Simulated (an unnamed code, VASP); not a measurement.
# CoO: VASP beside the unnamed code

Aim: how closely do two programs agree when they are given the same cell, functional and k mesh? The cell is taken from a series of VASP runs on this material, whose earlier steps may have relaxed, scaled or displaced it; both programs get it as it stands.

Program: the unnamed code. Level of theory: plane waves, with VASP 6.6.1 beside it; relaxation of cell and atoms at LDA, DFT+U and zone-centre phonons at r2SCAN, DFT+U. Results are calculated unless marked as measured.

## (1) The starting structure

Symmetry: Fm-3m, No. 225, cubic system. Conventional cell: a = 4.121 Å, b = 4.121 Å, c = 4.121 Å, α = 90.00°, β = 90.00°, γ = 90.00°. Co has 6 O at 2.06 Å nearest. Nearest to O lie 6 Co at 2.06 Å. Farther neighbours and most contacts between anions are not listed.

As a file:

```cif
data_structure
_symmetry_space_group_name_H-M 'P 1'
_symmetry_Int_Tables_number 1
_cell_length_a 2.9139
_cell_length_b 2.9139
_cell_length_c 2.9139
_cell_angle_alpha 60.000
_cell_angle_beta 60.000
_cell_angle_gamma 60.000
_cell_volume 17.50
loop_
_atom_site_label
_atom_site_type_symbol
_atom_site_fract_x
_atom_site_fract_y
_atom_site_fract_z
_atom_site_occupancy
Co1 Co 0.00000 0.00000 0.00000 1
O2 O 0.50000 0.50000 0.50000 1
```

## (2) VASP: relaxation of cell and atoms, LDA, DFT+U

The relaxed volume is the usual yardstick between codes: its relative difference is about their pressure difference at one cell divided by the bulk modulus.

Lines of VASP's logs that name or quote its potential files are left out.

INCAR reads:

```
SYSTEM = CoO
PREC = Accurate
ENCUT = 520
EDIFF = 1E-07
NELM = 100
ISMEAR = 1
SIGMA = 0.15
LREAL = .FALSE.
ALGO = Normal
GGA = CA
NBANDS = 14
ISPIN = 2
MAGMOM = 2 0
LDAU = .TRUE.
LDAUTYPE = 2
LDAUL = 2 -1
LDAUU = 3.32 0
LDAUJ = 0 0
LDAUPRINT = 1
LASPH = .TRUE.
LMAXMIX = 4
LORBIT = 11
LWAVE = .FALSE.
LCHARG = .FALSE.
KPAR = 2
IBRION = 2
NSW = 50
ISIF = 3
EDIFFG = -0.002
```

POSCAR reads:

```
CoO
1.0
    0.0000000000      2.0604725216      2.0604725216
    2.0604725216      0.0000000000      2.0604725216
    2.0604725216      2.0604725216      0.0000000000
Co O
1 1
Direct
    0.0000000000      0.0000000000      0.0000000000
    0.5000000000      0.5000000000      0.5000000000
```

KPOINTS reads:

```
Automatic mesh
0
Gamma
14 14 14
0 0 0
```

The projector-augmented-wave data sets are Co and O (LDA family, release 64).

Started as:

```bash
$ mpirun -np 2 vasp_std
```

Numbers of over 12 decimals in the logs are rounded to 6 here.

What it wrote:

```text
[banner, memory and clock lines left out]
running    2 mpi-ranks, on    1 nodes
 distrk:  each k-point on    1 cores,    2 groups
 distr:  one band on    1 cores,    1 groups

 POSCAR found type information on POSCAR CoO
 POSCAR found :  2 types and       2 ions
 LDA part: xc-table for (Slater(with rela. corr.)+CA(PZ))
 , standard interpolation
 POSCAR, INCAR and KPOINTS ok, starting setup
 FFT: planning ... GRIDC
 FFT: planning ... GRID_SOFT
 FFT: planning ... GRID
 WAVECAR not read
 entering main loop
       N       E                     dE             d eps       ncg     rms          rms(c)
DAV:   1     0.800904016531E+02    0.80090E+02   -0.71431E+03  5984   0.129E+03
DAV:   2    -0.964881995917E+01   -0.89739E+02   -0.78567E+02  6616   0.260E+02
DAV:   3    -0.144243944114E+02   -0.47756E+01   -0.46570E+01  6328   0.684E+01
DAV:   4    -0.144801965591E+02   -0.55802E-01   -0.55778E-01  6764   0.706E+00
DAV:   5    -0.144816601274E+02   -0.14636E-02   -0.14635E-02  6782   0.116E+00    0.192E+01
DAV:   6    -0.130902851006E+02    0.13914E+01   -0.14863E+01  7080   0.772E+01    0.199E+01
DAV:   7    -0.128979525731E+02    0.19233E+00   -0.23790E+00  6400   0.413E+01    0.994E+00
DAV:   8    -0.129144232066E+02   -0.16471E-01   -0.19091E-01  6784   0.618E+00    0.581E+00
DAV:   9    -0.129112143584E+02    0.32088E-02   -0.56229E-02  8590   0.498E+00    0.876E-01
DAV:  10    -0.129101785883E+02    0.10358E-02   -0.13583E-02  7272   0.332E+00    0.179E-01
DAV:  11    -0.129102790327E+02   -0.10044E-03   -0.21423E-03  7870   0.681E-01    0.837E-02
DAV:  12    -0.129103434577E+02   -0.64425E-04   -0.26140E-04  8216   0.398E-01    0.721E-02
DAV:  13    -0.129103613059E+02   -0.17848E-04   -0.39802E-05  6978   0.138E-01    0.341E-02
DAV:  14    -0.129103626574E+02   -0.13515E-05   -0.12159E-05  8394   0.731E-02    0.114E-02
DAV:  15    -0.129103631334E+02   -0.47602E-06   -0.22028E-06  6292   0.145E-02    0.740E-03
DAV:  16    -0.129103633312E+02   -0.19778E-06   -0.89842E-07  7236   0.184E-02    0.132E-03
DAV:  17    -0.129103633498E+02   -0.18654E-07   -0.58783E-08  3222   0.359E-03
   1 F= -.12910363E+02 E0= -.12910091E+02  d E =-.129104E+02  mag=     2.9747
[...]
2 F= -.12910364E+02 E0= -.12910091E+02  d E =-.480803E-06  mag=     2.9749
[...]
3 F= -.12910364E+02 E0= -.12910092E+02  d E =-.396553E-06  mag=     2.9749
 curvature:  -0.17 expect dE=-0.399E-06 dE for cont linesearch -0.399E-06
 ZBRENT: interpolating
 opt :   0.6093  next Energy=   -12.910364 (dE=-0.630E-06)
 bond charge predicted
       N       E                     dE             d eps       ncg     rms          rms(c)
DAV:   1    -0.129103644553E+02   -0.66209E-06   -0.10956E-05  6430   0.582E-02    0.583E-03
DAV:   2    -0.129103638850E+02    0.57031E-06   -0.14469E-06  6634   0.254E-02    0.354E-03
DAV:   3    -0.129103638459E+02    0.39073E-07   -0.12219E-07  3950   0.763E-03
   4 F= -.12910364E+02 E0= -.12910091E+02  d E =-.496075E-06  mag=     2.9749
 curvature:  -0.10 expect dE=-0.380E-07 dE for cont linesearch -0.380E-07
 trial: gam=-0.24525 g(F)=  0.214E-61 g(S)=  0.389E-06 ort = 0.683E-06 (trialstep = 0.922E+00)
 search vector abs. value=  0.126E-06
 reached required accuracy - stopping structural energy minimisation
```

Parts of OUTCAR (step 2):

```text
ion  position               nearest neighbor table
   1  0.000  0.000  0.000-   2 2.06   2 2.06   2 2.06   2 2.06   2 2.06   2 2.06
   2  0.500  0.500  0.500-   1 2.06   1 2.06   1 2.06   1 2.06   1 2.06   1 2.06

  LATTYP: Found a face centered cubic cell.
 ALAT       =     4.1209450432

 Subroutine GETGRP returns: Found 48 space group operations
 (whereof 48 operations were pure point group operations)

The static configuration has the point symmetry O_h .

 Found    104 irreducible k-points:

   k-points           NKPTS =    104   k-points in BZ     NKDIM =    104   number of bands    NBANDS=     14

   dimension x,y,z NGX =    24 NGY =   24 NGZ =   24
   dimension x,y,z NGXF=    48 NGYF=   48 NGZF=   48

   ENCUT  =  520.0 eV  38.22 Ry    6.18 a.u.   5.42  5.42  5.42*2*pi/ulx,y,z

   NELECT =      15.0000    total number of electrons

 k-points in reciprocal lattice and weights: Automatic mesh
   0.00000000  0.00000000  0.00000000       0.000
   0.07142857  0.00000000  0.00000000       0.003
   0.14285714  0.00000000  0.00000000       0.003
   0.21428571  0.00000000  0.00000000       0.003
   0.28571429  0.00000000  0.00000000       0.003
   0.35714286  0.00000000  0.00000000       0.003
   0.42857143  0.00000000  0.00000000       0.003
   0.50000000  0.00000000  0.00000000       0.001
   0.07142857  0.07142857  0.00000000       0.002
[...]
-0.28571429  0.42857143  0.21428571       0.009
  -0.28571429  0.50000000  0.21428571       0.004

atom =   1  type =  1  l = 2

 onsite density matrix

spin component  1

  0.9694  0.0000 -0.0000  0.0000 -0.0000
  0.0000  0.9694 -0.0000  0.0000 -0.0000
 -0.0000 -0.0000  1.0230 -0.0000  0.0000
  0.0000  0.0000 -0.0000  0.9694 -0.0000
 -0.0000 -0.0000  0.0000 -0.0000  1.0230

spin component  2

  0.6557  0.0000 -0.0000  0.0000  0.0000
  0.0000  0.6557 -0.0000  0.0000  0.0000
 -0.0000 -0.0000  0.1773  0.0000 -0.0000
  0.0000  0.0000  0.0000  0.6557  0.0000
  0.0000  0.0000 -0.0000  0.0000  0.1773

 occupancies and eigenvectors

  o =  0.1773  v =  0.0000  0.0000  0.0000  0.0000  0.0000  0.0000  0.0000 -0.0064 -0.0000 -1.0000      0.0000  0.0000  0.0000  0.0000  0.0000  0.0000  0.0000  0.0000  0.0000  0.0000
  o =  0.1773  v =  0.0000  0.0000  0.0000  0.0000  0.0000  0.0000 -0.0000  1.0000  0.0000 -0.0064      0.0000  0.0000  0.0000  0.0000  0.0000  0.0000  0.0000  0.0000  0.0000  0.0000
  o =  0.6557  v =  0.0000  0.0000  0.0000  0.0000  0.0000  0.0000  0.0036  0.0000 -1.0000  0.0000      0.0000  0.0000  0.0000  0.0000  0.0000  0.0000  0.0000  0.0000  0.0000  0.0000
  o =  0.6557  v =  0.0000  0.0000  0.0000  0.0000  0.0000  0.0000 -1.0000  0.0000 -0.0036 -0.0000      0.0000  0.0000  0.0000  0.0000  0.0000  0.0000  0.0000  0.0000  0.0000  0.0000
  o =  0.6557  v =  0.0000  0.0000  0.0000  0.0000  0.0000  1.0000  0.0000  0.0000  0.0000  0.0000      0.0000  0.0000  0.0000  0.0000  0.0000  0.0000  0.0000  0.0000  0.0000  0.0000
  o =  0.9694  v =  0.0000 -0.9864  0.0000 -0.1641 -0.0000  0.0000  0.0000  0.0000  0.0000  0.0000      0.0000  0.0000  0.0000  0.0000  0.0000  0.0000  0.0000  0.0000  0.0000  0.0000
  o =  0.9694  v =  0.0000  0.1641 -0.0000 -0.9864  0.0000  0.0000  0.0000  0.0000  0.0000  0.0000      0.0000  0.0000  0.0000  0.0000  0.0000  0.0000  0.0000  0.0000  0.0000  0.0000
  o =  0.9694  v =  1.0000  0.0000  0.0000  0.0000  0.0000  0.0000  0.0000  0.0000  0.0000  0.0000      0.0000  0.0000  0.0000  0.0000  0.0000  0.0000  0.0000  0.0000  0.0000  0.0000
  o =  1.0230  v =  0.0000 -0.0000 -1.0000  0.0000 -0.0054  0.0000  0.0000  0.0000  0.0000  0.0000      0.0000  0.0000  0.0000  0.0000  0.0000  0.0000  0.0000  0.0000  0.0000  0.0000
  o =  1.0230  v =  0.0000 -0.0000 -0.0054  0.0000  1.0000  0.0000  0.0000  0.0000  0.0000  0.0000      0.0000  0.0000  0.0000  0.0000  0.0000  0.0000  0.0000  0.0000  0.0000  0.0000

 average (electrostatic) potential at core
       1 -79.8035       2 -67.9886

 E-fermi :   8.5748

 spin component 1
 k-point     1 :       0.0000    0.0000    0.0000
  band No.  band energies     occupation
    ...
      5       4.2309      1.00000
      6       4.2309      1.00000
      7       5.6399      1.00000
      8       5.6399      1.00000
      9       5.6399      1.00000
     10      10.7035     -0.00000
     11      26.0384      0.00000
     12      26.7423      0.00000
     13      26.7423      0.00000
     14      26.7423      0.00000

 k-point     2 :       0.0714    0.0000    0.0000
  band No.  band energies     occupation
    ...
      5       4.2518      1.00000
      6       4.2518      1.00000
      7       5.5027      1.00000
      8       5.9552      1.00000
      9       5.9552      1.00000
     10      11.0676     -0.00000
     11      24.5782      0.00000
     12      26.6869      0.00000
     13      26.6869      0.00000
     14      27.9970      0.00000

 k-point     3 :       0.1429    0.0000    0.0000
  band No.  band energies     occupation
    ...
      5       4.3598      1.00000
      6       4.3598      1.00000
      7       5.3746      1.00000
      8       6.5692      1.00000
      9       6.5692      1.00000
     10      11.9211      0.00000
     11      22.8729      0.00000
     12      26.3521      0.00000
     13      26.3521      0.00000
     14      28.9407      0.00000

 k-point     4 :       0.2143    0.0000    0.0000
  band No.  band energies     occupation
    ...
      5       4.5269      1.00000
      6       4.5269      1.00000
      7       5.4206      1.00000
      8       7.2108      1.00000
      9       7.2108      1.00000
     10      12.8934      0.00000
     11      21.3539      0.00000
     12      25.5529      0.00000
     13      25.5529      0.00000
     14      29.3210      0.00000

 k-point     5 :       0.2857    0.0000    0.0000
  band No.  band energies     occupation
    ...
      5       4.7185      1.00000
      6       4.7185      1.00000
      7       5.5732      1.00000
      8       7.7851      1.00000
      9       7.7851      1.00000
     10      13.7087      0.00000
     11      20.1791      0.00000
     12      24.5681      0.00000
     13      24.5681      0.00000
     14      29.5098      0.00000

 k-point     6 :       0.3571    0.0000    0.0000
  band No.  band energies     occupation
    ...
      5       4.8962      1.00000
      6       4.8962      1.00000
      7       5.7659      1.00000
      8       8.2389      1.00343
      9       8.2389      1.00343
     10      14.1677      0.00000
     11      19.4931      0.00000
     12      23.7112      0.00000
     13      23.7112      0.00000
     14      29.7013      0.00000

  Total        0.0023182      0.0023182      0.0023182      0.0000000     -0.0000000     -0.0000000
  in kB        0.2122496      0.2122496      0.2122496      0.0000000     -0.0000000     -0.0000000
  external PRESSURE =       0.2122496 kB  Pullay stress =       0.0000000 kB

  energy-cutoff  :      520.00
  volume of cell :       17.50
      direct lattice vectors                 reciprocal lattice vectors
     0.000000000  2.060595899  2.060595899    -0.242648255  0.242648255  0.242648255
     2.060595899  0.000000000  2.060595899     0.242648255 -0.242648255  0.242648255
     2.060595899  2.060595899  0.000000000     0.242648255  0.242648255 -0.242648255

 POSITION                                       TOTAL-FORCE (eV/Angst)
 -----------------------------------------------------------------------------------
      4.12119      2.06060      2.06060        -0.000000     -0.000000      0.000000
      2.06060      2.06060      2.06060         0.000000      0.000000     -0.000000
 -----------------------------------------------------------------------------------
    total drift:                                0.000000     -0.000000      0.000000

  FREE ENERGIE OF THE ION-ELECTRON SYSTEM (eV)
  ---------------------------------------------------
  free  energy   TOTEN  =       -12.9103638459 eV

  energy  without entropy=      -12.9095456955  energy(sigma->0) =      -12.91009113

 reached required accuracy - stopping structural energy minimisation

 total charge
# of ion       s       p       d       tot
------------------------------------------
    1        0.332   0.442   7.246   8.019
    2        1.540   3.471   0.000   5.011
--------------------------------------------------
tot          1.871   3.913   7.246  13.031

 magnetization (x)
# of ion       s       p       d       tot
------------------------------------------
    1        0.020   0.021   2.631   2.672
    2        0.028   0.257   0.000   0.284
--------------------------------------------------
tot          0.048   0.277   2.631   2.956

[... 6 further parts left out ...]
```

The cell holds one magnetic atom, so no antiferromagnetic order fits into it.

(Continued in part 2 of 2.)

[Lines on the potential files, build, host, timing and source positions are cut from VASP's logs without a mark.]

[Logs are printed without paths, hosts, clocks, repeated set-up lines and the standing remarks that a program may print on its own settings, such as how far it seeks lower states.]

[Hosts, paths, dates, database ids (printed as entryN), source tags and the programs' standing remarks are cut or masked in the printed files.]
